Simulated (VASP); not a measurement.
# GaAgP2Se6 (P-31c) in VASP: electric field gradients with PBE

Aim: the electric field gradients of GaAgP2Se6 with PBE.

Everything below comes from runs of VASP 6.6.1. Logs are shortened: lines on timing, memory, paths and dates and some standing lists are left out, and cuts for length are marked.

## (1) The crystal as given

Symmetry: P-31c, No. 163, trigonal system. The conventional cell has a = 6.392 Å, b = 6.392 Å, c = 13.845 Å, α = 90.00°, β = 90.00°, γ = 120.00°. Ga (site symmetry 32) is surrounded by 6 Se at 2.62 Å. Ag (site symmetry 32) has 6 Se at 2.87 Å as nearest neighbours. P (site symmetry 3) has 3 Se at 2.20 Å and 1 P at 2.22 Å as nearest neighbours. Se (site symmetry 1) is surrounded by 1 P at 2.20 Å.

The cell comes from a database or a generator and needn't be the stable form of this composition.

## (2) Electric field gradients, PBE

Input file INCAR:

```
SYSTEM = GaAgP2Se6
ALGO = Fast
EDIFF = 1E-8
ENCUT = 520
GGA = PE
ISIF = 2
ISMEAR = -1
LASPH = .TRUE.
LCHARG = .FALSE.
LEFG = .TRUE.
LREAL = Auto
LWAVE = .FALSE.
NBANDS = 86
NELM = 100
PREC = Accurate
SIGMA = 0.02
```

Input file KPOINTS:

```
k-points
0
G
  5 5 2
  0 0 0
```

Input file POSCAR:

```
GaAgP2Se6
1.0
    6.3922623536      0.0000000000      0.0000000000
   -3.1961311768      5.5358615859      0.0000000000
    0.0000000000      0.0000000000     13.8450113900
Ga Ag P Se
2 2 4 12
Direct
    0.0000000000      0.0000000000      0.2500000000
    0.0000000000      0.0000000000      0.7500000000
    0.3333333333      0.6666666667      0.7500000000
    0.6666666667      0.3333333333      0.2500000000
    0.6666666667      0.3333333333      0.6698001000
    0.6666666667      0.3333333333      0.8301999000
    0.3333333333      0.6666666667      0.3301999000
    0.3333333333      0.6666666667      0.1698001000
    0.6794678100      0.9803351900      0.1263164400
    0.6794678100      0.6991326200      0.3736835600
    0.3008673800      0.3205321900      0.1263164400
    0.3008673800      0.9803351900      0.3736835600
    0.6991326200      0.6794678100      0.8736835600
    0.3205321900      0.0196648100      0.8736835600
    0.9803351900      0.3008673800      0.8736835600
    0.3205321900      0.3008673800      0.6263164400
    0.9803351900      0.6794678100      0.6263164400
    0.6991326200      0.0196648100      0.6263164400
    0.0196648100      0.3205321900      0.3736835600
    0.0196648100      0.6991326200      0.1263164400
```

Potentials or basis: VASP PAW PBE potentials, release 64 (Ga_d, Ag, P, Se).

Run with:

```console
$ cat potpaw_PBE.64/Ga_d/POTCAR potpaw_PBE.64/Ag/POTCAR potpaw_PBE.64/P/POTCAR potpaw_PBE.64/Se/POTCAR > POTCAR
$ mpirun -np 1 vasp_std > vasp.out
```

OUTCAR:

```text
SYSTEM = GaAgP2Se6
   EDIFF = 1E-8
   ENCUT = 520
   GGA = PE
   ISIF = 2
   ISMEAR = -1
   LASPH = .TRUE.
   LREAL = Auto
   NELM = 100
   PREC = Accurate

 ion  position               nearest neighbor table
   1  0.000  0.000  0.250-   9 2.62  12 2.62  10 2.62  20 2.62  11 2.62  19 2.62
   2  0.000  0.000  0.750-  14 2.62  18 2.62  16 2.62  15 2.62  13 2.62  17 2.62
   3  0.333  0.667  0.750-  17 2.87  14 2.87  18 2.87  15 2.87  13 2.87  16 2.87
   4  0.667  0.333  0.250-  19 2.87   9 2.87  12 2.87  20 2.87  11 2.87  10 2.87
   5  0.667  0.333  0.670-  18 2.20  17 2.20  16 2.20   6 2.22
   6  0.667  0.333  0.830-  15 2.20  14 2.20  13 2.20   5 2.22
   7  0.333  0.667  0.330-  12 2.20  19 2.20  10 2.20   8 2.22
   8  0.333  0.667  0.170-  20 2.20   9 2.20  11 2.20   7 2.22
   9  0.679  0.980  0.126-   8 2.20   1 2.62   4 2.87
  10  0.679  0.699  0.374-   7 2.20   1 2.62   4 2.87
  11  0.301  0.321  0.126-   8 2.20   1 2.62   4 2.87
  12  0.301  0.980  0.374-   7 2.20   1 2.62   4 2.87
  13  0.699  0.679  0.874-   6 2.20   2 2.62   3 2.87
  14  0.321  0.020  0.874-   6 2.20   2 2.62   3 2.87
  15  0.980  0.301  0.874-   6 2.20   2 2.62   3 2.87
  16  0.321  0.301  0.626-   5 2.20   2 2.62   3 2.87
  17  0.980  0.679  0.626-   5 2.20   2 2.62   3 2.87
  18  0.699  0.020  0.626-   5 2.20   2 2.62   3 2.87
  19  0.020  0.321  0.374-   7 2.20   1 2.62   4 2.87
  20  0.020  0.699  0.126-   8 2.20   1 2.62   4 2.87

  LATTYP: Found a hexagonal cell.
 ALAT       =     6.3922623536
 C/A-ratio  =     2.1659016204

  Lattice vectors:

 A1 = (   6.3922623536,   0.0000000000,   0.0000000000)
 A2 = (  -3.1961311768,   5.5358615859,   0.0000000000)
 A3 = (   0.0000000000,   0.0000000000,  13.8450113900)

Analysis of symmetry for initial positions (statically):
=====================================================================
 Subroutine PRICEL returns:
 Original cell was already a primitive cell.

 Routine SETGRP: Setting up the symmetry group for a
 hexagonal supercell.

 Subroutine GETGRP returns: Found 12 space group operations
 (whereof  6 operations were pure point group operations)
 out of a pool of 24 trial point group operations.

The static configuration has the point symmetry S_6 .
 The point group associated with its full space group is D_3d.

Analysis of symmetry for dynamics (positions and initial velocities):
=====================================================================
 Subroutine PRICEL returns:
 Original cell was already a primitive cell.

 Routine SETGRP: Setting up the symmetry group for a
 hexagonal supercell.

 Subroutine GETGRP returns: Found 12 space group operations
 (whereof  6 operations were pure point group operations)
 out of a pool of 24 trial point group operations.

The dynamic configuration has the point symmetry S_6 .
 The point group associated with its full space group is D_3d.

 Subroutine INISYM returns: Found 12 space group operations
 (whereof  6 operations are pure point group operations),
 and found     1 'primitive' translations

----------------------------------------------------------------------------------------

                                     Primitive cell

  volume of cell :     489.9290

  direct lattice vectors                    reciprocal lattice vectors
     6.392262354  0.000000000  0.000000000     0.156439136  0.090320177  0.000000000
    -3.196131177  5.535861586  0.000000000     0.000000000  0.180640355  0.000000000
     0.000000000  0.000000000 13.845011390     0.000000000  0.000000000  0.072228182

  length of vectors
     6.392262354  6.392262354 13.845011390     0.180640355  0.180640355  0.072228182

  position of ions in fractional coordinates (direct lattice)
     0.000000000  0.000000000  0.250000000
     0.000000000  0.000000000  0.750000000
     0.333333333  0.666666667  0.750000000
     0.666666667  0.333333333  0.250000000
     0.666666667  0.333333333  0.669800100
     0.666666667  0.333333333  0.830199900
[... 12 lines left out ...]
     0.019664810  0.320532190  0.373683560
     0.019664810  0.699132620  0.126316440

  ion indices of the primitive-cell ions
   primitive index   ion index
                 1           1
[... 86 lines left out ...]
   PSTRESS=    0.0 pullay stress
   NELECT =     140.0000    total number of electrons
   NUPDOWN=      -1.0000    fix difference up-down
   EMIN   =  10.00;   EMAX   =-10.00  energy-range for DOS
   EFERMI =   0.00;   METHOD = LEGACY
   ISMEAR =    -1;   SIGMA  =   0.02  broadening in eV -4-tet -1-fermi 0-gaus
   EFERMI_NEDOS =   21; number of points for ismear=-14 and -15
   IALGO  =     68    algorithm
   IMIX   =      4    mixing-type and parameters
     AMIX     =   0.40;   BMIX     =  1.00
     AMIX_MAG =   1.60;   BMIX_MAG =  1.00
  volume/ion in A,a.u.               =      24.50       165.31
  Fermi-wavevector in a.u.,A,eV,Ry     =   1.078300  2.037692 15.819928  1.162732
  Thomas-Fermi vector in A             =   2.214235
   LORBIT       =      0    0 simple, 1 ext, 2 COOP (PROOUT), +10 PAW based schemes
   GGA     = PE    functional components
   LHFCALC =     F    Hartree Fock is set to
   AEXX    =    0.0000 exact exchange contribution
   IVDW    =     0    specifies the selected vdW correction
   LEPSILON=     F    determine dielectric tensor
   LRPA    =     F    only Hartree local field effects (RPA)
 non-spin polarized calculation
 RMM-DIIS sequential band-by-band and
  energy-cutoff  :      520.00
  volume of cell :      489.93
 maximum number of plane-waves:     13238
 NGX is ok and might be reduce to    48
   NGX = 23   NGY = 23   NGZ = 51

 number of electron     140.0000008 magnetization

 Free energy of the ion-electron system (eV)
  ---------------------------------------------------
  ext. energy  EPLUGINS =         0.00000000
  ---------------------------------------------------
  free energy    TOTEN  =       -78.92892104 eV

  energy without entropy =      -78.92892103  energy(sigma->0) =      -78.92892104

 E-fermi :   3.6386     XC(G=0):  -9.1474

 val. band max:        3.3124781454   @ k =   0.4000   0.2000   0.0000
 cond. band min:       3.9244082632   @ k =   0.0000   0.0000   0.0000
 fundamental gap:      0.6119301178
 Fermi energy:         3.6385582435

 k-point     1 :       0.0000    0.0000    0.0000
  band No.  band energies     occupation
      1     -12.3370      2.00000
      2     -12.2851      2.00000
      3     -11.6455      2.00000
      4     -11.6455      2.00000
      5     -11.6449      2.00000
      6     -11.6449      2.00000
[... 839 lines left out ...]
     81       6.3146      0.00000
     82       6.4497      0.00000
 [bands above 82 left out]

------------------------ aborting loop because EDIFF is reached ----------------------------------------

  FORCE on cell =-STRESS in cart. coord.  units (eV):
  Direction    XX          YY          ZZ          XY          YZ          ZX
  --------------------------------------------------------------------------------------
  -------------------------------------------------------------------------------------
  Total        7.2366841      7.2366841      6.3485839      0.0000000      0.0000000     -0.0000000
  in kB       23.6655754     23.6655754     20.7612891      0.0000000      0.0000000     -0.0000000
  external PRESSURE =      22.6974800 kB  Pullay stress =       0.0000000 kB

 VOLUME and BASIS-vectors are now :
 -----------------------------------------------------------------------------
  energy-cutoff  :      520.00
  volume of cell :      489.93
      direct lattice vectors                 reciprocal lattice vectors
     6.392262354  0.000000000  0.000000000     0.156439136  0.090320177  0.000000000
    -3.196131177  5.535861586  0.000000000     0.000000000  0.180640355  0.000000000
     0.000000000  0.000000000 13.845011390     0.000000000  0.000000000  0.072228182

 POSITION                                       TOTAL-FORCE (eV/Angst)
 -----------------------------------------------------------------------------------
      0.00000      0.00000      3.46125        -0.000000      0.000000      0.000000
      0.00000      0.00000     10.38376        -0.000000      0.000000      0.000000
     -0.00000      3.69057     10.38376        -0.000000      0.000000      0.000000
      3.19613      1.84529      3.46125        -0.000000      0.000000      0.000000
      3.19613      1.84529      9.27339        -0.000000      0.000000     -0.097333
      3.19613      1.84529     11.49413        -0.000000      0.000000      0.097333
[... 12 lines left out ...]
     -0.89876      1.77442      5.17365        -0.144554     -0.222806      0.173682
     -2.10882      3.87030      1.74885        -0.265232     -0.013785     -0.173682
 -----------------------------------------------------------------------------------
    total drift:                                0.000000      0.000000      0.000000

  FREE ENERGIE OF THE ION-ELECTRON SYSTEM (eV)
  ---------------------------------------------------
  free  energy   TOTEN  =       -78.9289210440 eV

  energy  without entropy=      -78.9289210276  energy(sigma->0) =      -78.92892104

 Electric field gradients (V/A^2)
---------------------------------------------------------------------
 ion       V_xx      V_yy      V_zz      V_xy      V_xz      V_yz
---------------------------------------------------------------------
   1       7.038     7.045   -14.083     0.006     0.000     0.000
   2       7.038     7.045   -14.083     0.006     0.000     0.000
   3       6.307     6.306   -12.613    -0.001    -0.000    -0.000
   4       6.307     6.306   -12.613    -0.001    -0.000    -0.000
   5       1.008     1.008    -2.016     0.001    -0.000    -0.000
   6       1.008     1.008    -2.016     0.001    -0.000    -0.000
[... 12 lines left out ...]
  19    -141.875   288.672  -146.797   212.920  -105.827   -71.291
  20     365.429  -218.632  -146.797   -79.972   114.654    56.003
---------------------------------------------------------------------

 Electric field gradients after diagonalization (V/A^2)
 (convention: |V_zz| > |V_xx| > |V_yy|)
----------------------------------------------------------------------
 ion       V_xx      V_yy      V_zz     asymmetry (V_yy - V_xx)/ V_zz
----------------------------------------------------------------------
   1       7.048     7.035   -14.083       0.001
   2       7.048     7.035   -14.083       0.001
   3       6.308     6.306   -12.613       0.000
   4       6.308     6.306   -12.613       0.000
   5       1.008     1.007    -2.016       0.001
   6       1.008     1.007    -2.016       0.001
[... 12 lines left out ...]
  19    -274.693  -122.518   397.211       0.383
  20    -274.693  -122.518   397.211       0.383
----------------------------------------------------------------------

           NMR quadrupolar parameters

 Cq : quadrupolar parameter    Cq=e*Q*V_zz/h
 eta: asymmetry parameters     (V_yy - V_xx)/ V_zz
 Q  : nuclear electric quadrupole moment in mb (millibarn)
----------------------------------------------------------------------
 ion       Cq(MHz)       eta       Q (mb)
----------------------------------------------------------------------
   1      -0.034       0.001       1.000
   2      -0.034       0.001       1.000
   3      -0.030       0.000       1.000
   4      -0.030       0.000       1.000
   5      -0.005       0.001       1.000
   6      -0.005       0.001       1.000
[... 12 lines left out ...]
  19       0.960       0.383       1.000
  20       0.960       0.383       1.000
----------------------------------------------------------------------
```

Wall time 14 min (1 thread of AMD EPYC 9R45 (Zen 5), shared host); peak memory 0.67 GiB.

What came out:

```yaml
Free_energy: -78.9289 eV
Pressure: 2.3 GPa
Largest_force: 0.317 eV/Å
Band_gap_on_the_k_mesh: 0.61 eV, indirect (least direct gap 0.66 eV)
```

Forces in eV/Å, atoms in the order of the input:
```
Ga   0.000  0.000  0.000
Ga   0.000  0.000  0.000
Ag   0.000  0.000  0.000
Ag   0.000  0.000  0.000
P    0.000  0.000 -0.097
P    0.000  0.000  0.097
P    0.000  0.000  0.097
P    0.000  0.000 -0.097
Se   0.121  0.237 -0.174
Se   0.265 -0.014  0.174
Se   0.145 -0.223 -0.174
Se  -0.121  0.237  0.174
Se  -0.145  0.223  0.174
Se  -0.121 -0.237  0.174
Se   0.265  0.014  0.174
Se  -0.265  0.014 -0.174
Se   0.145  0.223 -0.174
Se   0.121 -0.237 -0.174
Se  -0.145 -0.223  0.174
Se  -0.265 -0.014 -0.174
```

Electric field gradients, principal values (V/Å²):
```
 atom       Vxx       Vyy      Vzz
 1 Ga     7.035     7.048  -14.083
 2 Ga     7.035     7.048  -14.083
 3 Ag     6.306     6.308  -12.613
 4 Ag     6.306     6.308  -12.613
  5 P     1.007     1.008   -2.016
  6 P     1.007     1.008   -2.016
  7 P     1.007     1.008   -2.016
  8 P     1.007     1.008   -2.016
 9 Se  -122.518  -274.693  397.211
10 Se  -122.518  -274.693  397.211
11 Se  -122.518  -274.693  397.211
12 Se  -122.518  -274.693  397.211
13 Se  -122.518  -274.693  397.211
14 Se  -122.518  -274.693  397.211
15 Se  -122.518  -274.693  397.211
16 Se  -122.518  -274.693  397.211
17 Se  -122.518  -274.693  397.211
18 Se  -122.518  -274.693  397.211
19 Se  -122.518  -274.693  397.211
20 Se  -122.518  -274.693  397.211
```

Caveat: an odd mesh through Γ misses points on the zone boundary, where band edges often lie; this functional lacks dispersion, which binds the layers, so the pressure and a relaxed spacing across them are unreliable.
